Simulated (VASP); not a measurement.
# KTlO2 (R-3m) in VASP: a series of runs, part 2 of 2

VASP 6.6.1. Earlier steps stand in the parts before.

### Step 5. Single point, r2SCAN

This run uses another cell than the first one, of 16.11 Å³/atom.

The input, POSCAR:

```
KTlO2
1.0
    1.7369443239      1.0028252730      6.1657235436
   -1.7369443239      1.0028252730      6.1657235436
    0.0000000000     -2.0056505460      6.1657235436
K Tl O
1 1 2
Direct
    0.5000000000      0.5000000000      0.5000000000
    0.0000000000      0.0000000000      0.0000000000
    0.7313062719      0.7313062719      0.7313062719
    0.2686937281      0.2686937281      0.2686937281
```

The input, INCAR.step1:

```
SYSTEM = KTlO2
  PREC = Accurate
  ENCUT = 520
  ISMEAR = 0
  SIGMA = 0.01
  LREAL = .False.
  LASPH = .True.
  NELM = 80
  NBANDS = 25
  GGA = PE
  ALGO = Normal
  EDIFF = 1E-4
  LWAVE = .True.
  LCHARG = .False.
```

The input, INCAR.step2:

```
SYSTEM = KTlO2
  PREC = Accurate
  ENCUT = 520
  EDIFF = 1E-7
  ISMEAR = 0
  SIGMA = 0.01
  LREAL = .False.
  LASPH = .True.
  NELM = 80
  ALGO = Normal
  ISIF = 2
  LWAVE = .False.
  LCHARG = .False.
  METAGGA = R2SCAN
  LMIXTAU = .True.
  NBANDS = 25
  ISTART = 1
```

The input, KPOINTS:

```
Automatic mesh
0
Gamma
  8 8 8
  0 0 0
```

Command:

```console
$ cat potpaw_PBE.64/K_sv/POTCAR potpaw_PBE.64/Tl_d/POTCAR potpaw_PBE.64/O/POTCAR > POTCAR
$ cp INCAR.step1 INCAR
$ mpirun -np 1 vasp_std > vasp.out
$ cp INCAR.step2 INCAR
$ mpirun -np 1 vasp_std > vasp.out
```

Wall time 17 min (1 thread of AMD EPYC 9R45 (Zen 5), shared host); peak memory 0.39 GiB.

It converged, with:

```yaml
Free_energy: -75.9058 eV
Pressure: -1.6 GPa
Largest_force: 0.035 eV/Å
Band_gap_on_the_k_mesh: 1.21 eV (least direct gap 1.31 eV)
```

Forces in eV/Å, atoms in the order of the input:
```
K    0.000  0.000  0.000
Tl   0.000  0.000  0.000
O    0.000  0.000  0.035
O    0.000  0.000 -0.035
```

Stress tensor (GPa, compression positive):
```
-1.59  0.00  0.00
 0.00 -1.59  0.00
 0.00  0.00 -1.67
```

Levels at points of the mesh, in eV from the valence-band top:
| k point | band 15 | band 16 | band 17 | band 18 | band 19 | band 20 |
| --- | --- | --- | --- | --- | --- | --- |
| (0.00, 0.00, 0.00) | -0.64 | -0.10 | -0.10 | 1.21 | 5.81 | 6.50 |
| (0.50, 0.00, 0.00) | -1.64 | -0.23 | -0.02 | 4.09 | 5.84 | 7.25 |
| (0.50, 0.50, 0.00) | -1.31 | -0.50 | -0.15 | 3.89 | 6.49 | 6.81 |
| (0.50, 0.50, 0.50) | -0.98 | 0.00 | 0.00 | 2.15 | 4.93 | 6.42 |

Caveat: the PAW data sets were made with another functional, which shifts forces and pressure a little; spin-orbit coupling is left out, which moves the levels of the heavy elements.

### Step 6. Single point, r2SCAN

This run uses another cell than the first one, of 15.71 Å³/atom.

The input, POSCAR:

```
KTlO2
1.0
    1.7245123236      0.9956476542      6.1003805037
   -1.7245123236      0.9956476542      6.1003805037
    0.0000000000     -1.9912953085      6.1003805037
K Tl O
1 1 2
Direct
    0.5000000000      0.5000000000      0.5000000000
    0.0000000000      0.0000000000      0.0000000000
    0.7319640687      0.7319640687      0.7319640687
    0.2680359313      0.2680359313      0.2680359313
```

The input, INCAR.step1:

```
PREC = Accurate
ENCUT = 520
ISMEAR = -1
SIGMA = 0.05
LREAL = F
LASPH = T
NELM = 80
NBANDS = 25
GGA = PE
ALGO = Normal
EDIFF = 1E-4
LWAVE = T
LCHARG = F
```

The input, INCAR.step2:

```
PREC = Accurate
ENCUT = 520
EDIFF = 1E-6
ISMEAR = -1
SIGMA = 0.05
LREAL = F
LASPH = T
NELM = 80
ALGO = Normal
ISIF = 2
LWAVE = F
LCHARG = F
METAGGA = R2SCAN
LMIXTAU = T
NBANDS = 25
ISTART = 1
```

The input, KPOINTS:

```
regular mesh
0
Gamma
  12 12 12
```

Potentials or basis: VASP PAW PBE potentials, release 64 (K_sv, Tl_d, O).

Command:

```console
$ cat potpaw_PBE.64/K_sv/POTCAR potpaw_PBE.64/Tl_d/POTCAR potpaw_PBE.64/O/POTCAR > POTCAR
$ cp INCAR.step1 INCAR
$ mpirun -np 1 vasp_std > vasp.out
$ cp INCAR.step2 INCAR
$ mpirun -np 1 vasp_std > vasp.out
```

OUTCAR:

```text
PREC = Accurate
   ENCUT = 520
   EDIFF = 1E-6
   ISMEAR = -1
   LREAL = F
   LASPH = T
   NELM = 80
   ISIF = 2
   METAGGA = R2SCAN
   ISTART = 1

 ion  position               nearest neighbor table
   1  0.500  0.500  0.500-   4 2.72   3 2.72   4 2.72   4 2.72   3 2.72   3 2.72   2 3.64   2 3.64
                             2 3.64   2 3.64   2 3.64   2 3.64
   2  0.000  0.000  0.000-   3 2.32   4 2.32   3 2.32   3 2.32   4 2.32   4 2.32   1 3.64   1 3.64
                             1 3.64   1 3.64   1 3.64   1 3.64
   3  0.732  0.732  0.732-   2 2.32   2 2.32   2 2.32   1 2.72   1 2.72   1 2.72
   4  0.268  0.268  0.268-   2 2.32   2 2.32   2 2.32   1 2.72   1 2.72   1 2.72

  LATTYP: Found a trigonal (rhomboedric) cell.
 ALAT       =     6.4171566364
 COS(alpha) =     0.8555633790

  Lattice vectors:

 A1 = (   1.7245123236,   0.9956476542,   6.1003805037)
 A2 = (  -1.7245123236,   0.9956476542,   6.1003805037)
 A3 = (   0.0000000000,  -1.9912953085,   6.1003805037)

Analysis of symmetry for initial positions (statically):
=====================================================================
 Subroutine PRICEL returns:
 Original cell was already a primitive cell.

 Routine SETGRP: Setting up the symmetry group for a
 trigonal (rhombohedral) supercell.

 Subroutine GETGRP returns: Found 12 space group operations
 (whereof 12 operations were pure point group operations)
 out of a pool of 12 trial point group operations.

The static configuration has the point symmetry D_3d.

Analysis of symmetry for dynamics (positions and initial velocities):
=====================================================================
 Subroutine PRICEL returns:
 Original cell was already a primitive cell.

 Routine SETGRP: Setting up the symmetry group for a
 trigonal (rhombohedral) supercell.

[... 124 lines left out ...]
   EFERMI_NEDOS =   21; number of points for ismear=-14 and -15
   IALGO  =     38    algorithm
   IMIX   =      4    mixing-type and parameters
     AMIX     =   0.40;   BMIX     =  1.00
     AMIX_MAG =   1.60;   BMIX_MAG =  1.00
  volume/ion in A,a.u.               =      15.71       106.03
  Fermi-wavevector in a.u.,A,eV,Ry     =   1.333955  2.520809 24.210685  1.779435
  Thomas-Fermi vector in A             =   2.462773
   LORBIT       =      0    0 simple, 1 ext, 2 COOP (PROOUT), +10 PAW based schemes
   METAGGA = R2SCAN    functional components
   LHFCALC =     F    Hartree Fock is set to
   AEXX    =    0.0000 exact exchange contribution
   IVDW    =     0    specifies the selected vdW correction
   LEPSILON=     F    determine dielectric tensor
   LRPA    =     F    only Hartree local field effects (RPA)
 non-spin polarized calculation
  energy-cutoff  :      520.00
  volume of cell :       62.85
 maximum number of plane-waves:      1716
   NGX = 23   NGY = 23   NGZ = 23

 number of electron      34.0000003 magnetization

 Free energy of the ion-electron system (eV)
  ---------------------------------------------------
  ext. energy  EPLUGINS =         0.00000000
  ---------------------------------------------------
  free energy    TOTEN  =       -75.91121243 eV

  energy without entropy =      -75.91121237  energy(sigma->0) =      -75.91121240

 E-fermi :   3.3196     XC(G=0): -10.9007

 val. band max:        2.5657221448   @ k =   0.5000   0.5000   0.5000
 cond. band min:       3.8590473687   @ k =   0.0000   0.0000   0.0000
 fundamental gap:      1.2933252240
 Fermi energy:         3.3195774572

 k-point     1 :       0.0000    0.0000    0.0000
  band No.  band energies     occupation
      1     -27.0368      2.00000
      2     -15.1318      2.00000
      3     -14.4595      2.00000
      4      -9.4824      2.00000
      5      -9.4172      2.00000
      6      -9.4172      2.00000
[... 661 lines left out ...]
     24      14.1933      0.00000
     25      14.7361      0.00000

 [... further k-points ...]

------------------------ aborting loop because EDIFF is reached ----------------------------------------

  FORCE on cell =-STRESS in cart. coord.  units (eV):
  Direction    XX          YY          ZZ          XY          YZ          ZX
  --------------------------------------------------------------------------------------
  -------------------------------------------------------------------------------------
  Total        0.1784806      0.1784806      0.1406882      0.0000000     -0.0000000      0.0000000
  in kB        4.5501053      4.5501053      3.5866427      0.0000000     -0.0000000      0.0000000
  external PRESSURE =       4.2289511 kB  Pullay stress =       0.0000000 kB

 VOLUME and BASIS-vectors are now :
 -----------------------------------------------------------------------------
  energy-cutoff  :      520.00
  volume of cell :       62.85
      direct lattice vectors                 reciprocal lattice vectors
     1.724512324  0.995647654  6.100380504     0.289937041  0.167395229  0.054641400
    -1.724512324  0.995647654  6.100380504    -0.289937041  0.167395229  0.054641400
     0.000000000 -1.991295309  6.100380504     0.000000000 -0.334790457  0.054641400

 POSITION                                       TOTAL-FORCE (eV/Angst)
 -----------------------------------------------------------------------------------
      0.00000     -0.00000      9.15057         0.000000      0.000000      0.000000
      0.00000      0.00000      0.00000        -0.000000     -0.000000      0.000000
      0.00000     -0.00000     13.39578        -0.000000     -0.000000      0.037082
      0.00000     -0.00000      4.90536        -0.000000      0.000000     -0.037082
 -----------------------------------------------------------------------------------
    total drift:                                0.000000      0.000000     -0.000000

  FREE ENERGIE OF THE ION-ELECTRON SYSTEM (eV)
  ---------------------------------------------------
  free  energy   TOTEN  =       -75.9112124259 eV

  energy  without entropy=      -75.9112123717  energy(sigma->0) =      -75.91121240
```

OSZICAR.step1:

```text
N       E                     dE             d eps       ncg     rms          rms(c)
DAV:   1     0.236510994690E+03    0.23651E+03   -0.18005E+04  9602   0.131E+03
DAV:   2    -0.810668624573E+01   -0.24462E+03   -0.23393E+03 10786   0.350E+02
DAV:   3    -0.206834074035E+02   -0.12577E+02   -0.12489E+02 13979   0.713E+01
DAV:   4    -0.210181475542E+02   -0.33474E+00   -0.33442E+00 13058   0.791E+00
DAV:   5    -0.210216238778E+02   -0.34763E-02   -0.34759E-02 13132   0.784E-01    0.158E+01
DAV:   6    -0.173855609851E+02    0.36361E+01   -0.12876E+01  9654   0.311E+01    0.155E+01
DAV:   7    -0.173225363897E+02    0.63025E-01   -0.12538E+00 11094   0.706E+00    0.843E+00
DAV:   8    -0.172882724645E+02    0.34264E-01   -0.25195E-01 11401   0.343E+00    0.167E+00
DAV:   9    -0.172817389890E+02    0.65335E-02   -0.23782E-02 12572   0.116E+00    0.259E-01
DAV:  10    -0.172826667227E+02   -0.92773E-03   -0.48257E-03 11610   0.408E-01    0.822E-02
DAV:  11    -0.172827872205E+02   -0.12050E-03   -0.22088E-04 10763   0.916E-02    0.307E-02
DAV:  12    -0.172828127157E+02   -0.25495E-04   -0.44500E-05  7063   0.487E-02
   1 F= -.17282813E+02 E0= -.17282812E+02  d E =-.880548E-06
```

Run time: 46 min. Hardware: 1 thread of AMD EPYC 9R45 (Zen 5), shared host; peak memory 0.53 GiB.

Results:

```yaml
Free_energy: -75.9112 eV
Pressure: 0.4 GPa
Largest_force: 0.037 eV/Å
Band_gap_on_the_k_mesh: 1.29 eV (least direct gap 1.41 eV)
```

Forces in eV/Å, atoms in the order of the input:
```
K    0.000  0.000  0.000
Tl   0.000  0.000  0.000
O    0.000  0.000  0.037
O    0.000  0.000 -0.037
```

Stress tensor (GPa, compression positive):
```
0.46 0.00 0.00
0.00 0.46 0.00
0.00 0.00 0.36
```

Caveat: the PAW data sets were made with another functional, which shifts forces and pressure a little; spin-orbit coupling is left out, which moves the levels of the heavy elements.

### Step 7. Overview

| cell | k mesh | smearing | gap on the mesh (eV) | pressure (GPa) | largest force (eV/Å) |
| --- | --- | --- | --- | --- | --- |
| a = 6.358 Å, angles 31.3°, 4 atoms, atomic positions A | 8 × 8 × 8 | gaussian 0.01 eV | 1.37 | 2.5 | 0.04 |
| a = 6.417 Å, angles 31.2°, 4 atoms, atomic positions B | 8 × 8 × 8 | gaussian 0.01 eV | 1.29 | 0.4 | 0.04 |
| a = 6.484 Å, angles 31.1°, 4 atoms, atomic positions C | 8 × 8 × 8 | gaussian 0.01 eV | 1.21 | -1.6 | 0.04 |
| a = 6.417 Å, angles 31.2°, 4 atoms, atomic positions B | 12 × 12 × 12 | fermi-dirac 0.05 eV | 1.29 | 0.4 | 0.04 |

Alike in all rows: task single point; level r2SCAN; potentials or basis VASP PAW PBE potentials, release 64 (K_sv, Tl_d, O); no spin polarisation; cutoff (eV) 520.

Caveats: the PAW data sets were made with another functional, which shifts forces and pressure a little; spin-orbit coupling is left out, which moves the levels of the heavy elements.

Absolute energies hang on the potentials; compare differences alone.
